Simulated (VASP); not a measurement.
# TlIO3 (Pm-3m) in VASP: a series of runs, part 2 of 2

VASP 6.6.1. Earlier steps stand in the parts before.

## (3) Single point, r2SCAN

This run uses another cell than the first one, of 14.92 Å³/atom.

POSCAR

```
TlIO3
1.0
    4.2094287027      0.0000000000      0.0000000000
    0.0000000000      4.2094287027      0.0000000000
    0.0000000000      0.0000000000      4.2094287027
Tl I O
1 1 3
Direct
    0.0000000000      0.0000000000      0.0000000000
    0.5000000000      0.5000000000      0.5000000000
    0.5000000000      0.0000000000      0.5000000000
    0.5000000000      0.5000000000      0.0000000000
    0.0000000000      0.5000000000      0.5000000000
```

INCAR.step1

```
  ALGO = Normal
  EDIFF = 1E-4
  ENCUT = 520
  GGA = PE
  ISMEAR = 0
  LASPH = True
  LCHARG = False
  LREAL = False
  LWAVE = True
  NBANDS = 27
  NELM = 80
  PREC = Accurate
  SIGMA = 0.1
```

INCAR.step2

```
  ALGO = Normal
  EDIFF = 1E-6
  ENCUT = 520
  ISIF = 2
  ISMEAR = 0
  ISTART = 1
  LASPH = True
  LCHARG = False
  LMIXTAU = True
  LREAL = False
  LWAVE = False
  METAGGA = R2SCAN
  NBANDS = 27
  NELM = 80
  PREC = Accurate
  SIGMA = 0.1
```

KPOINTS

```
k-points
0
Gamma
  10 10 10
```

Potentials or basis: VASP PAW PBE potentials, release 64 (Tl_d, I, O).

The run is started by

```bash
> cat potpaw_PBE.64/Tl_d/POTCAR potpaw_PBE.64/I/POTCAR potpaw_PBE.64/O/POTCAR > POTCAR
> cp INCAR.step1 INCAR
> mpirun -np 1 vasp_std > vasp.out
> cp INCAR.step2 INCAR
> mpirun -np 1 vasp_std > vasp.out
```

OUTCAR:

```text
EDIFF = 1E-6
   ENCUT = 520
   ISIF = 2
   ISMEAR = 0
   ISTART = 1
   LASPH = True
   LREAL = False
   METAGGA = R2SCAN
   NELM = 80
   PREC = Accurate

 ion  position               nearest neighbor table
   1  0.000  0.000  0.000-   3 2.98   4 2.98   5 2.98   3 2.98   5 2.98   4 2.98   5 2.98   5 2.98
                             3 2.98   4 2.98   3 2.98   4 2.98   2 3.65   2 3.65   2 3.65   2 3.65
   2  0.500  0.500  0.500-   3 2.10   4 2.10   5 2.10   4 2.10   3 2.10   5 2.10   1 3.65   1 3.65
                             1 3.65   1 3.65   1 3.65   1 3.65   1 3.65   1 3.65
   3  0.500  0.000  0.500-   2 2.10   2 2.10   1 2.98   1 2.98   1 2.98   1 2.98
   4  0.500  0.500  0.000-   2 2.10   2 2.10   1 2.98   1 2.98   1 2.98   1 2.98
   5  0.000  0.500  0.500-   2 2.10   2 2.10   1 2.98   1 2.98   1 2.98   1 2.98

  LATTYP: Found a simple cubic cell.
 ALAT       =     4.2094287027

  Lattice vectors:

 A1 = (   4.2094287027,   0.0000000000,   0.0000000000)
 A2 = (   0.0000000000,   4.2094287027,   0.0000000000)
 A3 = (   0.0000000000,   0.0000000000,   4.2094287027)

Analysis of symmetry for initial positions (statically):
=====================================================================
 Subroutine PRICEL returns:
 Original cell was already a primitive cell.

 Routine SETGRP: Setting up the symmetry group for a
 simple cubic supercell.

 Subroutine GETGRP returns: Found 48 space group operations
 (whereof 48 operations were pure point group operations)
 out of a pool of 48 trial point group operations.

The static configuration has the point symmetry O_h .

Analysis of symmetry for dynamics (positions and initial velocities):
=====================================================================
 Subroutine PRICEL returns:
 Original cell was already a primitive cell.

 Routine SETGRP: Setting up the symmetry group for a
 simple cubic supercell.
[... 124 lines left out ...]
   EMIN   =  10.00;   EMAX   =-10.00  energy-range for DOS
   EFERMI =   0.00;   METHOD = LEGACY
   ISMEAR =     0;   SIGMA  =   0.10  broadening in eV -4-tet -1-fermi 0-gaus
   EFERMI_NEDOS =   21; number of points for ismear=-14 and -15
   IALGO  =     38    algorithm
   IMIX   =      4    mixing-type and parameters
     AMIX     =   0.40;   BMIX     =  1.00
     AMIX_MAG =   1.60;   BMIX_MAG =  1.00
  volume/ion in A,a.u.               =      14.92       100.67
  Fermi-wavevector in a.u.,A,eV,Ry     =   1.307514  2.470842 23.260408  1.709592
  Thomas-Fermi vector in A             =   2.438243
   LORBIT       =      0    0 simple, 1 ext, 2 COOP (PROOUT), +10 PAW based schemes
   METAGGA = R2SCAN    functional components
   LHFCALC =     F    Hartree Fock is set to
   AEXX    =    0.0000 exact exchange contribution
   IVDW    =     0    specifies the selected vdW correction
   LEPSILON=     F    determine dielectric tensor
   LRPA    =     F    only Hartree local field effects (RPA)
 non-spin polarized calculation
 Gauss-broadening in eV      SIGMA  =   0.10
  energy-cutoff  :      520.00
  volume of cell :       74.59
 maximum number of plane-waves:      2040
 NGX is ok and might be reduce to    32
   NGX = 15   NGY = 15   NGZ = 15

 number of electron      37.9999991 magnetization

 Free energy of the ion-electron system (eV)
  ---------------------------------------------------
  ext. energy  EPLUGINS =         0.00000000
  ---------------------------------------------------
  free energy    TOTEN  =       -97.23032049 eV

  energy without entropy =      -97.22923487  energy(sigma->0) =      -97.22977768

 E-fermi :   5.9740     XC(G=0): -11.3286

 val. band max:        5.8149998644   @ k =   0.5000   0.5000   0.4000
 cond. band min:       5.9837463355   @ k =   0.5000   0.4000   0.4000
 fundamental gap:      0.1687464712
 Fermi energy:         5.9740286062

 k-point     1 :       0.0000    0.0000    0.0000
  band No.  band energies     occupation
      1     -15.8227      2.00000
      2     -12.7103      2.00000
      3     -12.7103      2.00000
      4      -4.2945      2.00000
      5      -3.9847      2.00000
      6      -3.9847      2.00000
[... 709 lines left out ...]
     26      15.8719      0.00000
     27      17.1575      0.00000

 [... further k-points ...]
[... 5 lines left out ...]
  --------------------------------------------------------------------------------------
  -------------------------------------------------------------------------------------
  Total       -0.3410740     -0.3410740     -0.3410740     -0.0000000     -0.0000000      0.0000000
  in kB       -7.3263858     -7.3263858     -7.3263858     -0.0000000     -0.0000000      0.0000000
  external PRESSURE =      -7.3263858 kB  Pullay stress =       0.0000000 kB

 VOLUME and BASIS-vectors are now :
 -----------------------------------------------------------------------------
  energy-cutoff  :      520.00
  volume of cell :       74.59
      direct lattice vectors                 reciprocal lattice vectors
     4.209428703  0.000000000  0.000000000     0.237561928  0.000000000  0.000000000
     0.000000000  4.209428703  0.000000000     0.000000000  0.237561928  0.000000000
     0.000000000  0.000000000  4.209428703     0.000000000  0.000000000  0.237561928

 POSITION                                       TOTAL-FORCE (eV/Angst)
 -----------------------------------------------------------------------------------
      0.00000      0.00000      0.00000         0.000000      0.000000      0.000000
      2.10471      2.10471      2.10471         0.000000      0.000000      0.000000
      2.10471      0.00000      2.10471         0.000000      0.000000      0.000000
      2.10471      2.10471      0.00000         0.000000      0.000000      0.000000
      0.00000      2.10471      2.10471         0.000000      0.000000      0.000000
 -----------------------------------------------------------------------------------
    total drift:                                0.000000     -0.000000     -0.000000

  FREE ENERGIE OF THE ION-ELECTRON SYSTEM (eV)
  ---------------------------------------------------
  free  energy   TOTEN  =       -97.2303204918 eV

  energy  without entropy=      -97.2292348708  energy(sigma->0) =      -97.22977768
```

OUTCAR.step1:

```text
EDIFF = 1E-4
   ENCUT = 520
   GGA = PE
   ISMEAR = 0
[... 955 lines left out ...]
      2.10471      2.10471      2.10471         0.000000      0.000000      0.000000
      2.10471      0.00000      2.10471         0.000000      0.000000      0.000000
      2.10471      2.10471      0.00000         0.000000      0.000000      0.000000
      0.00000      2.10471      2.10471         0.000000      0.000000      0.000000
 -----------------------------------------------------------------------------------
    total drift:                                0.000000     -0.000000     -0.000000

  FREE ENERGIE OF THE ION-ELECTRON SYSTEM (eV)
  ---------------------------------------------------
  free  energy   TOTEN  =       -20.1125816032 eV

  energy  without entropy=      -20.1113075001  energy(sigma->0) =      -20.11194455
```

OSZICAR.step1:

```text
N       E                     dE             d eps       ncg     rms          rms(c)
DAV:   1     0.230134511466E+03    0.23013E+03   -0.20288E+04  3096   0.133E+03
DAV:   2    -0.132814140457E+02   -0.24342E+03   -0.23695E+03  3886   0.306E+02
DAV:   3    -0.259446293522E+02   -0.12663E+02   -0.12586E+02  3413   0.670E+01
DAV:   4    -0.260681960811E+02   -0.12357E+00   -0.12351E+00  3419   0.727E+00
DAV:   5    -0.260697660492E+02   -0.15700E-02   -0.15699E-02  3369   0.788E-01    0.349E+01
DAV:   6    -0.203679543870E+02    0.57018E+01   -0.23428E+01  3176   0.293E+01    0.167E+01
DAV:   7    -0.201561810199E+02    0.21177E+00   -0.22618E+00  3243   0.892E+00    0.214E+01
DAV:   8    -0.201545040895E+02    0.16769E-02   -0.73854E-02  3332   0.145E+00    0.211E+01
DAV:   9    -0.204787512544E+02   -0.32425E+00   -0.13470E+00  3197   0.673E+00    0.637E+00
DAV:  10    -0.201248299901E+02    0.35392E+00   -0.68927E-01  3203   0.507E+00    0.148E+00
DAV:  11    -0.201233355855E+02    0.14944E-02   -0.52367E-02  3117   0.123E+00    0.256E+00
DAV:  12    -0.201198582419E+02    0.34773E-02   -0.24037E-03  3497   0.316E-01    0.112E+00
DAV:  13    -0.201159628662E+02    0.38954E-02   -0.28550E-03  3189   0.335E-01    0.611E-01
DAV:  14    -0.201124606225E+02    0.35022E-02   -0.15490E-02  3180   0.822E-01    0.745E-02
DAV:  15    -0.201125731603E+02   -0.11254E-03   -0.93256E-04  3266   0.163E-01    0.981E-02
DAV:  16    -0.201125816032E+02   -0.84429E-05   -0.95426E-06  1632   0.203E-02
   1 F= -.20112582E+02 E0= -.20111945E+02  d E =-.127410E-02
```

It took 2.6 min on 1 thread of Intel Xeon Platinum 8488C (Sapphire Rapids), shared host; peak memory 0.26 GiB.

What came out:

* Free energy: -97.2303 eV
* Pressure: -0.7 GPa
* Band gap on the k mesh: zero (bands 19 and 20 overlap by 0.55 eV)

Caveat: the PAW data sets were made with another functional, which shifts forces and pressure a little; spin-orbit coupling is left out, which moves the levels of the heavy elements.

## (4) Relaxation of cell and atoms, r2SCAN

Changes to POSCAR since step 3:

```diff
@@ -2,5 +2,5 @@
 1.0
-    4.2094287027      0.0000000000      0.0000000000
-    0.0000000000      4.2094287027      0.0000000000
-    0.0000000000      0.0000000000      4.2094287027
+    4.2496670000      0.0000000000      0.0000000000
+    0.0000000000      4.2496670000      0.0000000000
+    0.0000000000      0.0000000000      4.2496670000
 Tl I O
```

INCAR.step1

```
ALGO = Normal
EDIFF = 1E-4
ENCUT = 600
GGA = PE
ISMEAR = 0
LASPH = T
LCHARG = F
LREAL = F
LUSENCCL = F
LWAVE = T
NELM = 80
PREC = Accurate
SIGMA = 0.1
```

INCAR.step2

```
ALGO = Normal
EDIFF = 1E-6
EDIFFG = -0.01
ENCUT = 600
IBRION = 2
ISIF = 3
ISMEAR = 0
ISTART = 1
LASPH = T
LCHARG = F
LMIXTAU = T
LREAL = F
LUSENCCL = F
LWAVE = F
METAGGA = R2SCAN
NELM = 80
NSW = 100
PREC = Accurate
SIGMA = 0.1
```

KPOINTS is that of step 3.

Potentials or basis: VASP PAW PBE potentials, release 64 (Tl_d, I, O).

The run is started by

```bash
> cat potpaw_PBE.64/Tl_d/POTCAR potpaw_PBE.64/I/POTCAR potpaw_PBE.64/O/POTCAR > POTCAR
> cp INCAR.step1 INCAR
> mpirun -np 1 vasp_std > vasp.out
> cp INCAR.step2 INCAR
> mpirun -np 1 vasp_std > vasp.out
```

OUTCAR:

```text
EDIFF = 1E-6
   EDIFFG = -0.01
   ENCUT = 600
   IBRION = 2
   ISIF = 3
   ISMEAR = 0
   ISTART = 1
   LASPH = T
   LREAL = F
   METAGGA = R2SCAN
   NELM = 80
   NSW = 100
   PREC = Accurate

 ion  position               nearest neighbor table
   1  0.000  0.000  0.000-   3 3.00   4 3.00   5 3.00   3 3.00   5 3.00   4 3.00   5 3.00   5 3.00
                             3 3.00   4 3.00   3 3.00   4 3.00   2 3.68   2 3.68   2 3.68   2 3.68
   2  0.500  0.500  0.500-   3 2.12   4 2.12   5 2.12   4 2.12   3 2.12   5 2.12   1 3.68   1 3.68
                             1 3.68   1 3.68   1 3.68   1 3.68   1 3.68   1 3.68
   3  0.500  0.000  0.500-   2 2.12   2 2.12   1 3.00   1 3.00   1 3.00   1 3.00
   4  0.500  0.500  0.000-   2 2.12   2 2.12   1 3.00   1 3.00   1 3.00   1 3.00
   5  0.000  0.500  0.500-   2 2.12   2 2.12   1 3.00   1 3.00   1 3.00   1 3.00

  LATTYP: Found a simple cubic cell.
 ALAT       =     4.2496670000

  Lattice vectors:

[... 268 lines left out ...]
  ext. energy  EPLUGINS =         0.00000000
  ---------------------------------------------------
  free energy    TOTEN  =       -97.24438134 eV

  energy without entropy =      -97.24329345  energy(sigma->0) =      -97.24383740

 E-fermi :   6.0979     XC(G=0): -11.3647

 val. band max:        5.9397115398   @ k =   0.5000   0.5000   0.4000
 cond. band min:       6.1077112917   @ k =   0.5000   0.4000   0.4000
 fundamental gap:      0.1679997519
 Fermi energy:         6.0978909569

 k-point     1 :       0.0000    0.0000    0.0000
  band No.  band energies     occupation
      1     -15.7985      2.00000
      2     -12.6542      2.00000
      3     -12.6542      2.00000
      4      -4.1533      2.00000
      5      -3.9025      2.00000
      6      -3.9025      2.00000
[... 613 lines left out ...]
     22      11.8761      0.00000
     23      12.1449      0.00000

 [... further k-points ...]
[... 5 lines left out ...]
  --------------------------------------------------------------------------------------
  -------------------------------------------------------------------------------------
  Total       -0.0081941     -0.0081941     -0.0081941     -0.0000000      0.0000000     -0.0000000
  in kB       -0.1772058     -0.1772058     -0.1772058     -0.0000000      0.0000000     -0.0000000
  external PRESSURE =      -0.1772058 kB  Pullay stress =       0.0000000 kB
[... 20 lines left out ...]
  FREE ENERGIE OF THE ION-ELECTRON SYSTEM (eV)
  ---------------------------------------------------
  free  energy   TOTEN  =       -97.2443813405 eV

  energy  without entropy=      -97.2432934516  energy(sigma->0) =      -97.24383740

 reached required accuracy - stopping structural energy minimisation
```

OUTCAR.step1:

```text
EDIFF = 1E-4
   ENCUT = 600
   GGA = PE
   ISMEAR = 0
[... 859 lines left out ...]
      2.12483      2.12483      2.12483         0.000000      0.000000      0.000000
      2.12483      0.00000      2.12483         0.000000      0.000000      0.000000
      2.12483      2.12483      0.00000         0.000000      0.000000      0.000000
      0.00000      2.12483      2.12483         0.000000      0.000000      0.000000
 -----------------------------------------------------------------------------------
    total drift:                                0.000000      0.000000      0.000000

  FREE ENERGIE OF THE ION-ELECTRON SYSTEM (eV)
  ---------------------------------------------------
  free  energy   TOTEN  =       -20.1449445168 eV

  energy  without entropy=      -20.1436527679  energy(sigma->0) =      -20.14429864
```

OSZICAR.step1:

```text
N       E                     dE             d eps       ncg     rms          rms(c)
DAV:   1     0.263213588430E+03    0.26321E+03   -0.22148E+04  2600   0.174E+03
DAV:   2    -0.107058471015E+02   -0.27392E+03   -0.26889E+03  3246   0.358E+02
DAV:   3    -0.259757079458E+02   -0.15270E+02   -0.15229E+02  3038   0.836E+01
DAV:   4    -0.261923998821E+02   -0.21669E+00   -0.21624E+00  3155   0.995E+00
DAV:   5    -0.261953393735E+02   -0.29395E-02   -0.29337E-02  2934   0.116E+00    0.330E+01
DAV:   6    -0.204308698134E+02    0.57645E+01   -0.31240E+01  2821   0.343E+01    0.162E+01
DAV:   7    -0.201935785884E+02    0.23729E+00   -0.28804E+00  2975   0.112E+01    0.203E+01
DAV:   8    -0.201918017705E+02    0.17768E-02   -0.93947E-02  3038   0.176E+00    0.196E+01
DAV:   9    -0.203359645609E+02   -0.14416E+00   -0.94643E-01  3115   0.560E+00    0.318E+00
DAV:  10    -0.201494395595E+02    0.18653E+00   -0.51828E-01  2877   0.443E+00    0.273E+00
DAV:  11    -0.201499835094E+02   -0.54395E-03   -0.31270E-02  3028   0.105E+00    0.688E-01
DAV:  12    -0.201488634430E+02    0.11201E-02   -0.18990E-03  3154   0.274E-01    0.819E-01
DAV:  13    -0.201450510380E+02    0.38124E-02   -0.12231E-02  2772   0.701E-01    0.538E-01
DAV:  14    -0.201449607784E+02    0.90260E-04   -0.14356E-03  3185   0.237E-01    0.223E-01
DAV:  15    -0.201449445168E+02    0.16262E-04   -0.23404E-04  2247   0.931E-02
   1 F= -.20144945E+02 E0= -.20144299E+02  d E =-.129175E-02
```

Run time: 5.4 min. Hardware: 1 × NVIDIA H100 80GB with 1 thread of Intel Xeon Platinum 8481C at 2.70GHz (Sapphire Rapids), shared host; peak memory 1.4 GiB.

What came out:

```
Free energy                           : -97.2444 eV
Relaxed volume                        : 14.82 Å³/atom
Relaxed cell                          : a = 4.200 Å, b = 4.200 Å, c = 4.200 Å, α = 90.00°, β = 90.00°, γ = 90.00°
Space group after relaxing (to 0.1 Å) : Pm-3m (No. 221)
Energy gained by relaxing             : 7.2 meV/atom
Ionic steps                           : 3
Pressure after relaxing               : 0.0 GPa
Band gap on the k mesh                : zero (bands 19 and 20 overlap by 0.55 eV)
```

Step by step:
```csv
step,energy change (eV),largest force (eV/Å),pressure (GPa),volume (Å³)
1,0.0000,0.0000,-4.16,76.75
2,-0.0197,0.0000,3.20,72.40
3,-0.0361,0.0000,-0.02,74.09
```

Final structure:
```cif
data_structure
_symmetry_space_group_name_H-M 'P 1'
_symmetry_Int_Tables_number 1
_cell_length_a 4.2000
_cell_length_b 4.2000
_cell_length_c 4.2000
_cell_angle_alpha 90.000
_cell_angle_beta 90.000
_cell_angle_gamma 90.000
_cell_volume 74.09
loop_
_atom_site_label
_atom_site_type_symbol
_atom_site_fract_x
_atom_site_fract_y
_atom_site_fract_z
_atom_site_occupancy
Tl1 Tl 0.00000 0.00000 0.00000 1
I1 I 0.50000 0.50000 0.50000 1
O1 O 0.50000 0.00000 0.50000 1
O2 O 0.50000 0.50000 0.00000 1
O3 O 0.00000 0.50000 0.50000 1
```

Caveat: the PAW data sets were made with another functional, which shifts forces and pressure a little; spin-orbit coupling is left out, which moves the levels of the heavy elements.

## (5) Overview

```csv
task,cell,k mesh,cutoff (eV),gap on the mesh (eV),pressure (GPa)
single point,"a = 4.250 Å, 5 atoms",4 × 4 × 4,520,none,-3.6
single point,"a = 4.209 Å, 5 atoms",10 × 10 × 10,520,none,-0.7
relaxation of cell and atoms,"relaxed from a = 4.250 Å, 5 atoms",10 × 10 × 10,600,none,0.0
```

Alike in all rows: level r2SCAN; potentials or basis VASP PAW PBE potentials, release 64 (Tl_d, I, O); no spin polarisation; smearing gaussian 0.1 eV.

Caveats: some runs use coarse meshes; the PAW data sets were made with another functional, which shifts forces and pressure a little; spin-orbit coupling is left out, which moves the levels of the heavy elements.

Absolute energies hang on the potentials; compare differences alone.
